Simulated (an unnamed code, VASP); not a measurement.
# Cross-check of TiO2 (Anatase) between VASP and the unnamed code

One calculation is typed for both programs; each brings its own data sets. How far apart do they land? The two relaxations start from unlike cells of this crystal (the structure described is the unnamed code's start), so only their ends are compared.

Method: plane waves, with VASP 6.6.1 beside it; PBEsol, DFT+U, in the unnamed code.

## (1) Set-up

The structure is tetragonal, space group I4_1/amd (No. 141). The conventional cell has a = 3.784 Å, b = 3.784 Å, c = 9.515 Å, α = 90.00°, β = 90.00°, γ = 90.00°. Nearest to Ti lie 6 O at 1.93 to 1.98 Å. Nearest to O lie 3 Ti at 1.93 to 1.98 Å. Farther neighbours and most contacts between anions are not listed.

## (2) the unnamed code: relaxation of cell and atoms, PBEsol, DFT+U

The unnamed code runs on its default PAW (the set named soft_2) files.

The relaxed volume is the usual yardstick between codes: in a stiff, nearly cubic crystal its relative difference is about their pressure difference at one cell divided by the bulk modulus.

The input, input.yaml:

```yaml
crystal:
  lattice:
    - [-1.8921, 1.8921, 4.7573]
    - [1.8921, -1.8921, 4.7573]
    - [1.8921, 1.8921, -4.7573]
  atoms:
    - { symbol: Ti, position: [0.0, 0.0, 0.0], spin: 1.0 }
    - { symbol: Ti, position: [0.75, 0.25, 0.5], spin: -1.0 }
    - { symbol: O, position: [0.2081, 0.2081, 0.0] }
    - { symbol: O, position: [0.9581, 0.4581, 0.5] }
    - { symbol: O, position: [0.5419, 0.0419, 0.5] }
    - { symbol: O, position: [0.7919, 0.7919, 0.0] }
kpoints:
  mp_grid: { grid: [8, 8, 8] }
hamiltonian:
  xc: pbesol
  hubbard: { sites: [{ species: Ti, l: d, u_eff: 4.0 }] }
scf:
  occupations: { method: gaussian, width: 0.02 }
output:
  forces: true
  stress: true
  eigenvalues: true
  populations: true
magnetization:
  spin_polarized: true
relax:
  adjacent_minimum: "off"
  f_tol: 0.005
  max_steps: 60
  cell: { stress_tol: 0.03 }
```

Started as:

```sh
dft run input.yaml --threads 8 --pin off --max-ram 16384MiB --backend cpu --events-out ev --progress --plain --runs-dir out
```

Numbers of over 12 decimals in the logs are rounded to 6 here.

The program printed:

```text
basis.fft_grid_basis auto: the FFT boxes are laid along the combinations [[1, 0, 1], [0, 1, 1], [0, 0, 1]] of the cell's own vectors, 3.784, 3.784 and 5.458 Å long. The dense box has 27×27×40 points. Along the cell's own vectors, as sized, it would have 40×40×40, 2.19 times as many. Of the 8 symmetry operations that the crystal satisfies within crystal.symmetry.tolerance (time reversal apart; of a slab, those that ke [...]
Ti: projections on atomic orbitals take those of the free atom [Ne] 3s2 3p6 3d2 4s2, of charge +0.00 (hamiltonian.pseudopotentials.projection_atoms); the dataset's partial waves leave at most 4.1e-7 of an orbital's norm unspanned inside its sphere
O: projections on atomic orbitals take those of the free atom [He] 2s2 2p4, of charge +0.00 (hamiltonian.pseudopotentials.projection_atoms); the dataset's partial waves leave at most 1.9e-8 of an orbital's norm unspanned inside its sphere
Engine: dft, aarch64-unknown-linux-gnu
Pseudopotentials: kind: paw
Pseudopotential: Ti, paw, valence charge 12, recommended cutoff 420 eV (normal), Ti.paw
Pseudopotential: O, paw, valence charge 6, recommended cutoff 420 eV (normal), O.paw
Functional definition: PBEsol
  exchange = pbesol_x
  correlation = pbesol_c
Crystal: 6 atoms, lattice volume = 68.125 Å³
Basis set: ecut = 420 eV, 1315 PW (Γ), FFT grids on a1+a3, a2+a3, a3, exchange–correlation on 54×54×80 points (8 copies of the dense FFT grid, shifted against one another)
Bands: 31, of which v1, the nominal top of the filled ones, is band 24 counted from 1 (23 counted from 0)
Symmetry: 8 space group operations
Space group: I-4m2 (ITA 119), of the structure as read, at distance tolerance 4.1e-5 Å
Magnetic group: BNS 141.558 (UNI 1218), of the structure as read, at distance tolerance 4.1e-5 Å
k-points: 59 of 512 (time reversal used)
Non-local potential: Ti, projectors of the file, l = 0: 3, l = 1: 2, l = 2: 3, l = 3: 1
Non-local potential: O, projectors of the file, l = 0: 2, l = 1: 2, l = 2: 1
PAW form: soft (Blöchl's): semilocal exchange-correlation on the pseudo side does not see the compensation charge
PAW frozen core: Ti, regenerated for the run's functional, and the local potential with it (the file was generated under x = pbe(κ = 0.804, μ = 0.219515), c = pbe(β = 0.066725))
PAW frozen core: O, regenerated for the run's functional, and the local potential with it (the file was generated under x = pbe(κ = 0.804, μ = 0.219515), c = pbe(β = 0.066725))
PAW one-centre angular grid: Ti, 590 points (default); XC on 64 Gauss nodes
PAW one-centre angular grid: O, 110 points (default); XC on 64 Gauss nodes
Initial density: superposition of atomic densities (chi_scale 0.1, normalization cell, long waves kept (reshape's long-wave potential 0.00 eV rms))
Starting moments: Σ|m| = 2 μB on 2 of 6 sites
Starting magnetic order: antiferromagnet; an inversion exchanges its spin sublattices: spin-degenerate at every k-point
Initial wavefunctions: pseudopotential atomic-orbital guess
Functional: x = pbesol(κ = 0.804, μ = 0.123457), c = pbesol(β = 0.046)
SCF iter   1: F=—  HF=-7193.141190 eV  |F-HF|=—  |Δ(HF+E_count)|=         —  Δρ=5.04e-2 (↑5.04e-2 ↓5.04e-2)  dr2=4.64e0  dr2_m=5.89e-1  M=0.000 μB ∫|m|=0.583 μB  β_m=0.30  ethr=3.10e-3  ⟨swp⟩=5.6  Hψ=14859  notcnv=0
preconditioner: auto → none  [insulator: Δε(μ)=2.895 eV  Ē_g=10.837 eV  σ=0.020 eV  W_gap=1.00  n_scr=14 (ndim 8)  ℏωp=25.4 eV  f_vac=0.000  D(μ)=0.00/eV (n_scr^D=0)  ε∞_Penn≈6.5]
SCF iter   2: F=—  HF=-7192.639954 eV  |F-HF|=—  |Δ(HF+E_count)|=   5.01e-1  Δρ=3.03e-2 (↑3.03e-2 ↓3.03e-2)  dr2=9.29e-1  dr2_m=2.51e-1  M=0.000 μB ∫|m|=0.629 μB  β_m=0.30  ethr=3.10e-3  ⟨swp⟩=2.0  Hψ=7048  notcnv=0  defer=192
SCF iter   3: F=—  HF=-7192.708008 eV  |F-HF|=—  |Δ(HF+E_count)|=   6.81e-2  Δρ=2.15e-2 (↑2.15e-2 ↓2.15e-2)  dr2=3.06e-1  dr2_m=1.85e-1  M=0.000 μB ∫|m|=0.458 μB  β_m=0.30  ethr=1.94e-3  ⟨swp⟩=2.1  Hψ=5482  notcnv=0  defer=192
SCF iter   4: F=—  HF=-7192.833082 eV  |F-HF|=—  |Δ(HF+E_count)|=   1.25e-1  Δρ=1.41e-2 (↑1.41e-2 ↓1.41e-2)  dr2=2.06e-2  dr2_m=1.10e-1  M=0.000 μB ∫|m|=0.378 μB  β_m=0.30  ethr=6.38e-4  ⟨swp⟩=2.4  Hψ=6232  notcnv=0  defer=174
SCF iter   5: F=—  HF=-7192.897449 eV  |F-HF|=—  |Δ(HF+E_count)|=   6.44e-2  Δρ=1.05e-2 (↑1.05e-2 ↓1.05e-2)  dr2=1.46e-3  dr2_m=6.80e-2  M=0.000 μB ∫|m|=0.306 μB  β_m=0.30  ethr=4.29e-5  ⟨swp⟩=2.4  Hψ=6388  notcnv=0  defer=152
[...]
iter 4 did not close the SCF: its close was put off for a magnetic moment that had not settled (scf_convergence_deferred on its scf_iter line)
SCF iter   4: F=-7193.001382 eV  HF=-7193.001382 eV  |F-HF|=4.21e-8  |Δ(HF+E_count)|=   4.21e-7  Δρ=5.62e-6 (↑5.62e-6 ↓5.62e-6)  dr2=6.71e-8  dr2_m=4.06e-10  M=0.000 μB ∫|m|=0.000 μB  β_m=0.78  ethr=2.54e-10  ⟨swp⟩=2.8  Hψ=13418  notcnv=0
SCF iter   5: F=-7193.001382 eV  HF=-7193.001382 eV  |F-HF|=4.12e-9  |Δ(HF+E_count)|=   4.69e-8  Δρ=1.37e-6 (↑1.37e-6 ↓1.37e-6)  dr2=5.43e-9  dr2_m=5.02e-11  M=0.000 μB ∫|m|=0.000 μB  ethr=1.40e-10  ⟨swp⟩=2.0  Hψ=11249  notcnv=0
[...]
SCF iter   3: F=—  HF=-7193.001628 eV  |F-HF|=—  |Δ(HF+E_count)|=   1.45e-8  Δρ=6.92e-7 (↑6.92e-7 ↓6.92e-7)  dr2=1.27e-9  dr2_m=1.68e-13  M=0.000 μB ∫|m|=0.000 μB  β_m=0.75  ethr=1.43e-11  ⟨swp⟩=2.0  Hψ=5546  notcnv=0
SCF iter   4: F=—  HF=-7193.001628 eV  |F-HF|=—  |Δ(HF+E_count)|=  7.46e-11  Δρ=2.72e-7 (↑2.72e-7 ↓2.72e-7)  dr2=2.90e-10  dr2_m=6.37e-14  M=0.000 μB ∫|m|=0.000 μB  β_m=0.83  ethr=2.65e-12  ⟨swp⟩=2.0  Hψ=5370  notcnv=0
SCF iter   5: F=—  HF=-7193.001628 eV  |F-HF|=—  |Δ(HF+E_count)|=  2.40e-10  Δρ=2.09e-7 (↑2.08e-7 ↓2.09e-7)  dr2=1.18e-10  dr2_m=3.25e-15  M=0.000 μB ∫|m|=0.000 μB  β_m=0.86  ethr=1.00e-12  ⟨swp⟩=2.3  Hψ=4919  notcnv=0
SCF iter   6: F=—  HF=-7193.001628 eV  |F-HF|=—  |Δ(HF+E_count)|=  3.64e-11  Δρ=1.23e-7 (↑1.23e-7 ↓1.23e-7)  dr2=3.75e-11  dr2_m=6.67e-16  M=0.000 μB ∫|m|=0.000 μB  β_m=0.92  ethr=1.00e-12  ⟨swp⟩=1.1  Hψ=3664  notcnv=0
SCF iter   7: F=-7193.001628 eV  HF=-7193.001628 eV  |F-HF|=7.28e-12  |Δ(HF+E_count)|=  5.46e-12  Δρ=6.58e-8 (↑6.57e-8 ↓6.58e-8)  dr2=1.04e-11  dr2_m=2.97e-16  M=0.000 μB ∫|m|=0.000 μB  ethr=1.00e-12  ⟨swp⟩=5.0  Hψ=13085  notcnv=0
the starting moments were not kept: the SCF closed with an absolute magnetisation of 1.3e-8 μB, where they sum to 2 μB in size (2 sites). That is at most 0.1 of that sum. Measured as dr2_m measures the in/out step, that magnetisation stands 3.6e-17 eV from none, at or under the dr2_threshold of 2.2e-11 eV: it is no larger than a step whose dr2_m would equal this threshold.
SCF 8 converged in 7 iterations: F = -7193.001628 eV  dr2 = 1.04e-11
relax step   8: F+E_penalty+E_count = -7193.00162755 eV  Δ(F+E_penalty+E_count) = -2.454e-4 eV  max|allowed force component| = 1.246e-4 eV/Å  Δτ_max = 0.0000 Å  P = +0.009 GPa  Ω = 69.152 Å³  stress off target by 2.42e-2 GPa  SCF on the basis re-selected at this cell (its energy is not comparable with the rows above)  (7 SCF iters)
basis re-selected at this cell: Δ(F+E_penalty+E_count) = -2.454e-4 eV, ΔP = +0.003 GPa vs the last step (what re-selecting the basis moved, of the pressure what is left beyond the Pulay correction that the steps carried, after the strain that the cell walked since its last selection, with what the two solves' SCF thresholds leave and, on support functions, any second-order correction that the steps lacked; it is no m [...]
SCF converged after 7 iterations
Magnetization: 0.0000 μB (24.0000 up, 24.0000 down)
Absolute magnetization: 0.0000 μB (∫|ρ↑−ρ↓|, with the PAW one-centre terms)
Spin contamination: 0.0000 ħ² per cell (⟨S²⟩ above its minimum at these occupations)
Per-site moments (μB) at R_I (Å): [(2.366219831449712e-9, 0.800276), (-3.089585419318999e-9, 0.800276), (-3.8986948695681677e-10, 0.800276), (8.624616489704477e-10, 0.800276), (8.624614328325613e-10, 0.800276), (-3.898693903602743e-10, 0.800276)]
Free energy (F): -7193.001628 eV
Harris-Foulkes:  -7193.001628 eV  (|F-HF|=7.28e-12)
Internal energy: -7193.001628 eV  (E = F + TS)
E sigma→0 (E₀):  -7193.001628 eV
Fermi energy:    8.603476 eV
--- Per-component energies (eV) ---
  E_band       = -468.417985
  E_kinetic    = 1243.462735
  E_local      = -3589.315600  (includes V_loc(G=0)·N_el)
  E_nonlocal   = 197.464672
  E_hartree    = 1383.989367
  E_xc         = -487.148885
  E_vxc        = -620.029355  (∫ρ·V_xc dr)
  E_hubbard    = 6.500964  (on-site DFT+U / exact-exchange correction)
  E_vhub       = 4.539387  (the Hubbard potential's part of the band-sum identity)
  E_paw        = -2647.348330  (= ΣΔE_a)
  E_vpaw       = -472.528744  (= ΣTr[D̂ρ^β])
  E_aug_tail   = 0.010180  (compensation charges beyond the density's cutoff)
  E_ewald      = -3301.036651
  E_core_change = 0.419920  (= ΣΔE_core)
  E_smearing   = -0.000000  (= −TS)
  E_closure    = -0.000000  (closes the sum)
  Σ components = -7193.001628   (vs F -7193.001628, Δ=0.00e0)
--- Forces (eV/Å), atoms counted from 1 ---
  atom   1  Ti    -0.00000000     0.00000000     0.00000000
  atom   2  Ti     0.00000000     0.00000000    -0.00000000
  atom   3  O     -0.00000000     0.00000000    -0.00012422
  atom   4  O      0.00000000     0.00000000    -0.00012464
  atom   5  O      0.00000000     0.00000000     0.00012464
  atom   6  O     -0.00000000     0.00000000     0.00012422
  max |Σ_I F_I| component: 4.16e-17 eV/Å
--- Stress (GPa, compression-positive) ---
        0.001369       0.000000       0.000000
        0.000000       0.001369       0.000000
        0.000000       0.000000       0.024167
  P = ⅓ Tr σ = 0.0090 GPa (0.090 kbar)
--- Band table (eV; the first three rows and the last of 118) ---
  k-point 0 ↑: bands = [... 20 lower, 6.5279, 6.5279, 6.8681, 6.8681, 9.9296, 10.5937, 11.6795, 11.6795, ... 3 higher]
  k-point 1 ↑: bands = [... 20 lower, 6.2175, 6.2589, 6.5526, 7.0234, 10.4404, 10.6753, 11.0509, 11.4219, ... 3 higher]
  k-point 2 ↑: bands = [... 20 lower, 5.4465, 6.3311, 6.6724, 7.1122, 10.7035, 10.7386, 11.1818, 11.3239, ... 3 higher]
  k-point 58 ↓: bands = [... 20 lower, 6.0293, 6.0293, 7.1911, 7.1911, 10.2511, 10.2511, 11.5216, 11.5216, ... 3 higher]
Occupation matrices written to <dir>
--- Relaxed structure (6 steps of the walk, 6 accepted, 2 SCFs on fresh bases) ---
  F+E_penalty+E_count = -7193.00162755 eV   max|allowed force component| = 1.246e-4 eV/Å   (the final SCF, on the basis selected at the relaxed cell)
  cell:  # Å, volume = 69.1515 Å³
    - [-1.893320, 1.893320, 4.822739]
    - [1.893320, -1.893320, 4.822739]
    - [1.893320, 1.893320, -4.822739]
  atoms:
    - { symbol: Ti, position: [0, 0, 0] }
    - { symbol: Ti, position: [0.75, 0.250000, 0.5] }
    - { symbol: O, position: [0.206114, 0.206114, 0] }
    - { symbol: O, position: [0.956114, 0.456114, 0.500000] }
    - { symbol: O, position: [0.543886, 0.043886, 0.500000] }
    - { symbol: O, position: [0.793886, 0.793886, -7.931378036755537e-19] }
--- Löwdin populations: 6 sites ---
  site symbol       q [e]    m [muB]
     0     Ti     10.5095     0.0000
     1     Ti     10.5095    -0.0000
     2      O      6.6967    -0.0000
     3      O      6.6967     0.0000
     4      O      6.6967     0.0000
     5      O      6.6967    -0.0000
  spilling = 0.004041 (of n_electrons = 48.000000)
```

It took 31 s on 8 threads of Arm Neoverse V2, shared host; peak memory 0.62 GiB.

[end of part 1 of 2]

[Lines on the potential files, build, host, timing and source positions are cut from VASP's logs without a mark.]

[Logs are printed without paths, hosts, clocks, repeated set-up lines and the standing remarks that a program may print on its own settings, such as how far it seeks lower states.]

[Hosts, paths, dates, database ids (printed as entryN), source tags and the programs' standing remarks are cut or masked in the printed files.]

[VASP runs that did not converge can be left out without a line of their own.]
